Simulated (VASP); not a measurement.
A run of VASP 6.6.1 is set up as follows.

File INCAR:

```
SYSTEM = ScCd
ALGO     = Normal         ! electronic algorithm
EDIFF    = 1E-7           ! SCF threshold, eV
ENCUT    = 520            ! plane-wave cutoff, eV
GGA      = PE             ! functional
ISIF     = 2              ! what is computed and relaxed
ISMEAR   = 0              ! smearing method
LASPH    = .True.         ! aspherical terms in the spheres
LCHARG   = .True.         ! write CHGCAR
LELF     = .True.         ! ELF
LREAL    = .False.        ! projectors in reciprocal space
LVHAR    = .True.       
LWAVE    = .False.        ! write WAVECAR
NBANDS   = 18             ! bands
NELM     = 80             ! most SCF steps
PREC     = Accurate       ! precision mode
SIGMA    = 0.1            ! smearing width, eV
```

File KPOINTS:

```
k-points
0
Gamma
  6 6 6
  0 0 0
```

The input POSCAR:

```
ScCd
1.0
    3.5262555900      0.0000000000      0.0000000000
    0.0000000000      3.5262555900      0.0000000000
    0.0000000000      0.0000000000      3.5262555900
Sc Cd
1 1
Direct
    0.5000000000      0.5000000000      0.5000000000
    0.0000000000      0.0000000000      0.0000000000
```

Potentials or basis: VASP PAW PBE potentials, release 64 (Sc_sv, Cd).

Command:

```bash
$ cat potpaw_PBE.64/Sc_sv/POTCAR potpaw_PBE.64/Cd/POTCAR > POTCAR
$ mpirun -np 1 vasp_std > vasp.out
```

Task: Predict the pressure.

Result: 1.0 GPa.

Task: Predict the band gap on the k mesh.

Result: None (metal or under the smearing width).

Time and hardware: the PBE single point behind this (2 atoms in its input) needed 8.1 s on one MPI rank of Intel Xeon 6975P-C (Granite Rapids). The host was shared with other jobs, which can slow a run.
